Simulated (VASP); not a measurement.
# LuPd (Pm-3m) in VASP: notebook

LuPd is run at these levels: PBEsol; tasks: single point.

Everything below comes from runs of VASP 6.6.1. Logs are shortened: lines on timing, memory, paths and dates and some standing lists are left out, and cuts for length are marked.

## Step 1: The cell of the first run

Symmetry: Pm-3m, No. 221, cubic system. Conventional cell: a = 3.345 Å, b = 3.345 Å, c = 3.345 Å, α = 90.00°, β = 90.00°, γ = 90.00°. Lu (site symmetry m-3m) has 8 Pd at 2.90 Å and 6 Lu at 3.35 Å within 3.8 Å. Pd (site symmetry m-3m) has 8 Lu at 2.90 Å and 6 Pd at 3.35 Å within 3.8 Å.

## Step 2: Single point, PBEsol (18.72 Å³/atom)

The input, INCAR:

```
SYSTEM = LuPd
  PREC = Accurate
  ENCUT = 520
  EDIFF = 1E-7
  ISMEAR = -1
  SIGMA = 0.05
  LREAL = .FALSE.
  LASPH = .TRUE.
  NELM = 100
  ALGO = Normal
  ISIF = 2
  LWAVE = .FALSE.
  LCHARG = .TRUE.
  GGA = PS
  LELF = .TRUE.
  LVHAR = .TRUE.
  NBANDS = 24
```

The input, KPOINTS:

```
Automatic mesh
0
G
  10 10 10
  0 0 0
```

The input, POSCAR:

```
LuPd
1.0
    3.3452865613      0.0000000000      0.0000000000
    0.0000000000      3.3452865613      0.0000000000
    0.0000000000      0.0000000000      3.3452865613
Lu Pd
1 1
Direct
    0.0000000000      0.0000000000      0.0000000000
    0.5000000000      0.5000000000      0.5000000000
```

Potentials or basis: VASP PAW PBE potentials, release 64 (Lu, Pd).

Run with:

```
cat potpaw_PBE.64/Lu/POTCAR potpaw_PBE.64/Pd/POTCAR > POTCAR
mpirun -np 1 vasp_std > vasp.out
```

OUTCAR:

```text
SYSTEM = LuPd
   PREC = Accurate
   ENCUT = 520
   EDIFF = 1E-7
   ISMEAR = -1
   LREAL = .FALSE.
   LASPH = .TRUE.
   NELM = 100
   ISIF = 2
   GGA = PS

 ion  position               nearest neighbor table
   1  0.000  0.000  0.000-   2 2.90   2 2.90   2 2.90   2 2.90   2 2.90   2 2.90   2 2.90   2 2.90

   2  0.500  0.500  0.500-   1 2.90   1 2.90   1 2.90   1 2.90   1 2.90   1 2.90   1 2.90   1 2.90

  LATTYP: Found a simple cubic cell.
 ALAT       =     3.3452865613

  Lattice vectors:

 A1 = (   3.3452865613,   0.0000000000,   0.0000000000)
 A2 = (   0.0000000000,   3.3452865613,   0.0000000000)
 A3 = (   0.0000000000,   0.0000000000,   3.3452865613)

Analysis of symmetry for initial positions (statically):
=====================================================================
 Subroutine PRICEL returns:
 Original cell was already a primitive cell.

 Routine SETGRP: Setting up the symmetry group for a
 simple cubic supercell.

 Subroutine GETGRP returns: Found 48 space group operations
 (whereof 48 operations were pure point group operations)
 out of a pool of 48 trial point group operations.

The static configuration has the point symmetry O_h .

Analysis of symmetry for dynamics (positions and initial velocities):
=====================================================================
 Subroutine PRICEL returns:
 Original cell was already a primitive cell.

 Routine SETGRP: Setting up the symmetry group for a
 simple cubic supercell.

 Subroutine GETGRP returns: Found 48 space group operations
 (whereof 48 operations were pure point group operations)
 out of a pool of 48 trial point group operations.

The dynamic configuration has the point symmetry O_h .

 Subroutine INISYM returns: Found 48 space group operations
 (whereof 48 operations are pure point group operations),
 and found     1 'primitive' translations

----------------------------------------------------------------------------------------

                                     Primitive cell

  volume of cell :      37.4369

  direct lattice vectors                    reciprocal lattice vectors
     3.345286561  0.000000000  0.000000000     0.298928053  0.000000000  0.000000000
     0.000000000  3.345286561  0.000000000     0.000000000  0.298928053  0.000000000
     0.000000000  0.000000000  3.345286561     0.000000000  0.000000000  0.298928053

  length of vectors
[... 78 lines left out ...]
   LSORBIT =      F    spin-orbit coupling
   LASPH  =      T    aspherical Exc in radial PAW
   ENCUT  =  520.0 eV  38.22 Ry    6.18 a.u.   6.22  6.22  6.22*2*pi/ulx,y,z
   NELM   =    100;   NELMIN=  2; NELMDL= -5     # of ELM steps
   EDIFF  = 0.1E-06   stopping-criterion for ELM
   LREAL  =      F    real-space projection
   EDIFFG = 0.1E-05   stopping-criterion for IOM
   NSW    =      0    number of steps for IOM
   IBRION =     -1    ionic relax: 0-MD 1-quasi-New 2-CG
   NFREE  =      0    steps in history (QN), initial steepest desc. (CG)
   ISIF   =      2    stress and relaxation
   ISYM   =      2    0-nonsym 1-usesym 2-fastsym
   POTIM  = 0.5000    time-step for ionic-motion
   TEBEG  =    0.0;   TEEND  =   0.0 temperature during run
   PSTRESS=    0.0 pullay stress
   NELECT =      35.0000    total number of electrons
   NUPDOWN=      -1.0000    fix difference up-down
   EMIN   =  10.00;   EMAX   =-10.00  energy-range for DOS
   EFERMI =   0.00;   METHOD = LEGACY
   ISMEAR =    -1;   SIGMA  =   0.05  broadening in eV -4-tet -1-fermi 0-gaus
   EFERMI_NEDOS =   21; number of points for ismear=-14 and -15
   IALGO  =     38    algorithm
   IMIX   =      4    mixing-type and parameters
     AMIX     =   0.40;   BMIX     =  1.00
     AMIX_MAG =   1.60;   BMIX_MAG =  1.00
  volume/ion in A,a.u.               =      18.72       126.32
  Fermi-wavevector in a.u.,A,eV,Ry     =   1.600777  3.025030 34.864755  2.562487
  Thomas-Fermi vector in A             =   2.697859
   LORBIT       =      0    0 simple, 1 ext, 2 COOP (PROOUT), +10 PAW based schemes
   GGA     = PS    functional components
   LHFCALC =     F    Hartree Fock is set to
   AEXX    =    0.0000 exact exchange contribution
   IVDW    =     0    specifies the selected vdW correction
   LEPSILON=     F    determine dielectric tensor
   LRPA    =     F    only Hartree local field effects (RPA)
 non-spin polarized calculation
  energy-cutoff  :      520.00
  volume of cell :       37.44
 maximum number of plane-waves:      1024
 NGX is ok and might be reduce to    28
   NGX = 13   NGY = 13   NGZ = 13

 number of electron      34.9999997 magnetization

 Free energy of the ion-electron system (eV)
  ---------------------------------------------------
  ext. energy  EPLUGINS =         0.00000000
  ---------------------------------------------------
  free energy    TOTEN  =       -12.67450896 eV

  energy without entropy =      -12.66071018  energy(sigma->0) =      -12.66760957

 E-fermi :   6.2720     XC(G=0): -12.5832

 val. band max:        6.2472963073   @ k =   0.5000   0.5000   0.2000
 cond. band min:       6.2762038774   @ k =   0.4000   0.4000   0.3000
 fundamental gap:      0.0289075702
 Fermi energy:         6.2719992260

 k-point     1 :       0.0000    0.0000    0.0000
  band No.  band energies     occupation
      1     -49.8652      2.00000
      2     -20.4109      2.00000
      3     -20.4109      2.00000
      4     -20.4109      2.00000
      5      -1.1749      2.00000
      6       1.3409      2.00000
[... 637 lines left out ...]
     23      13.1694      0.00000
     24      17.1246      0.00000

 [... further k-points ...]

------------------------ aborting loop because EDIFF is reached ----------------------------------------

  FORCE on cell =-STRESS in cart. coord.  units (eV):
  Direction    XX          YY          ZZ          XY          YZ          ZX
  --------------------------------------------------------------------------------------
  -------------------------------------------------------------------------------------
  Total        1.2423191      1.2423191      1.2423191     -0.0000000     -0.0000000     -0.0000000
  in kB       53.1671971     53.1671971     53.1671971     -0.0000000     -0.0000000     -0.0000000
  external PRESSURE =      53.1671971 kB  Pullay stress =       0.0000000 kB

 VOLUME and BASIS-vectors are now :
 -----------------------------------------------------------------------------
  energy-cutoff  :      520.00
  volume of cell :       37.44
      direct lattice vectors                 reciprocal lattice vectors
     3.345286561  0.000000000  0.000000000     0.298928053  0.000000000  0.000000000
     0.000000000  3.345286561  0.000000000     0.000000000  0.298928053  0.000000000
     0.000000000  0.000000000  3.345286561     0.000000000  0.000000000  0.298928053

 POSITION                                       TOTAL-FORCE (eV/Angst)
 -----------------------------------------------------------------------------------
      0.00000      0.00000      0.00000         0.000000      0.000000      0.000000
      1.67264      1.67264      1.67264         0.000000      0.000000      0.000000
 -----------------------------------------------------------------------------------
    total drift:                               -0.000000      0.000000      0.000000

  FREE ENERGIE OF THE ION-ELECTRON SYSTEM (eV)
  ---------------------------------------------------
  free  energy   TOTEN  =       -12.6745089634 eV

  energy  without entropy=      -12.6607101784  energy(sigma->0) =      -12.66760957
```

OSZICAR:

```text
N       E                     dE             d eps       ncg     rms          rms(c)
DAV:   1     0.169274095091E+03    0.16927E+03   -0.14502E+04  3624   0.483E+03
DAV:   2    -0.766614331917E+00   -0.17004E+03   -0.16160E+03  3136   0.529E+02
DAV:   3    -0.128611413498E+02   -0.12095E+02   -0.11917E+02  3152   0.909E+01
DAV:   4    -0.132694228620E+02   -0.40828E+00   -0.40691E+00  3720   0.157E+01
DAV:   5    -0.132800118563E+02   -0.10589E-01   -0.10588E-01  3472   0.236E+00    0.744E+00
DAV:   6    -0.128774320637E+02    0.40258E+00   -0.27235E+00  3440   0.163E+01    0.302E+00
DAV:   7    -0.127066597141E+02    0.17077E+00   -0.39853E-01  4592   0.374E+01    0.177E+00
DAV:   8    -0.126788852161E+02    0.27774E-01   -0.89388E-02  3656   0.239E+00    0.621E-01
DAV:   9    -0.126743303967E+02    0.45548E-02   -0.17714E-02  4336   0.239E+00    0.170E-01
DAV:  10    -0.126747700042E+02   -0.43961E-03   -0.27397E-03  3920   0.878E-01    0.126E-01
DAV:  11    -0.126745074430E+02    0.26256E-03   -0.93297E-04  4096   0.558E-01    0.135E-02
DAV:  12    -0.126745088671E+02   -0.14241E-05   -0.46773E-05  3832   0.709E-02    0.499E-03
DAV:  13    -0.126745088871E+02   -0.20023E-07   -0.11223E-06  3712   0.889E-03    0.141E-03
DAV:  14    -0.126745089634E+02   -0.76285E-07   -0.95122E-08  2408   0.524E-03
   1 F= -.12674509E+02 E0= -.12667610E+02  d E =-.137988E-01
```

stdout:

```text
POSCAR found type information on POSCAR LuPd
 POSCAR found :  2 types and       2 ions
 scaLAPACK will be used
 -----------------------------------------------------------------------------
|                                                                             |
|                                                                             |
|     You enforced a specific xc type in the INCAR file but a different       |
|     I HOPE YOU KNOW WHAT YOU ARE DOING!                                     |
|                                                                             |
 -----------------------------------------------------------------------------

 LDA part: xc-table for (Slater+PW92), standard interpolation
 POSCAR, INCAR and KPOINTS ok, starting setup
 FFT: planning ... GRIDC
 FFT: planning ... GRID_SOFT
 FFT: planning ... GRID
 WAVECAR not read
 entering main loop
```

Wall time 34 s (1 thread of Intel Xeon 6975P-C (Granite Rapids), shared host); peak memory 0.2 GiB.

Results:

- Free energy: -12.6745 eV
- Pressure: 5.3 GPa
- Band gap on the k mesh: zero (an odd number of electrons rules out a gap without spin polarisation)

Caveat: the cell stands under pressure; the PAW data sets were made with another functional, which shifts forces and pressure a little; spin-orbit coupling is left out, which moves the levels of the heavy elements.

## Step 3: Single point, PBEsol (19.12 Å³/atom)

This run uses another cell than the first one, of 19.12 Å³/atom.

The input, INCAR:

```
SYSTEM = LuPd
PREC = Accurate
ENCUT = 520
EDIFF = 1E-7
ISMEAR = -1
SIGMA = 0.05
LREAL = .False.
LASPH = .True.
NELM = 60
ALGO = Normal
ISIF = 2
LWAVE = .False.
LCHARG = .False.
GGA = PS
NBANDS = 24
```

The input, KPOINTS:

```
regular mesh
0
Gamma
  10 10 10
  0 0 0
```

The input, POSCAR:

```
LuPd
1.0
    3.3688456935      0.0000000000      0.0000000000
    0.0000000000      3.3688456935      0.0000000000
    0.0000000000      0.0000000000      3.3688456935
Lu Pd
1 1
Direct
    0.0000000000      0.0000000000      0.0000000000
    0.5000000000      0.5000000000      0.5000000000
```

Potentials or basis: VASP PAW PBE potentials, release 64 (Lu, Pd).

Run with:

```
cat potpaw_PBE.64/Lu/POTCAR potpaw_PBE.64/Pd/POTCAR > POTCAR
mpirun -np 1 vasp_std > vasp.out
```

Run time: 29 s. Hardware: 1 thread of Intel Xeon 6975P-C (Granite Rapids), shared host; peak memory 0.21 GiB.

The run converged. Its results:

```
Free energy            : -12.6946 eV
Pressure               : 2.6 GPa
Band gap on the k mesh : zero (an odd number of electrons rules out a gap without spin polarisation)
```

Levels at points of the mesh, in eV from the Fermi level:
| k point | band 13 | band 14 | band 15 | band 16 | band 17 | band 18 | band 19 | band 20 | band 21 | band 22 |
| --- | --- | --- | --- | --- | --- | --- | --- | --- | --- | --- |
| (0.00, 0.00, 0.00) | -4.80 | -4.80 | -3.00 | -3.00 | -3.00 | 1.70 | 1.70 | 6.05 | 6.05 | 6.05 |
| (0.50, 0.00, 0.00) | -3.80 | -3.77 | -3.09 | -3.09 | -2.64 | -0.86 | 0.30 | 2.27 | 2.27 | 5.35 |
| (0.50, 0.50, 0.00) | -4.83 | -3.77 | -3.77 | -2.16 | -0.82 | 0.93 | 0.93 | 2.19 | 5.13 | 5.13 |
| (0.50, 0.50, 0.50) | -3.80 | -3.80 | -2.12 | -2.12 | -1.34 | -1.34 | -1.34 | 4.58 | 7.31 | 7.31 |

Caveat: the PAW data sets were made with another functional, which shifts forces and pressure a little; spin-orbit coupling is left out, which moves the levels of the heavy elements.

[end of part 1 of 2]

The gap in the log of VASP goes by the Fermi energy; the results here count the filled bands.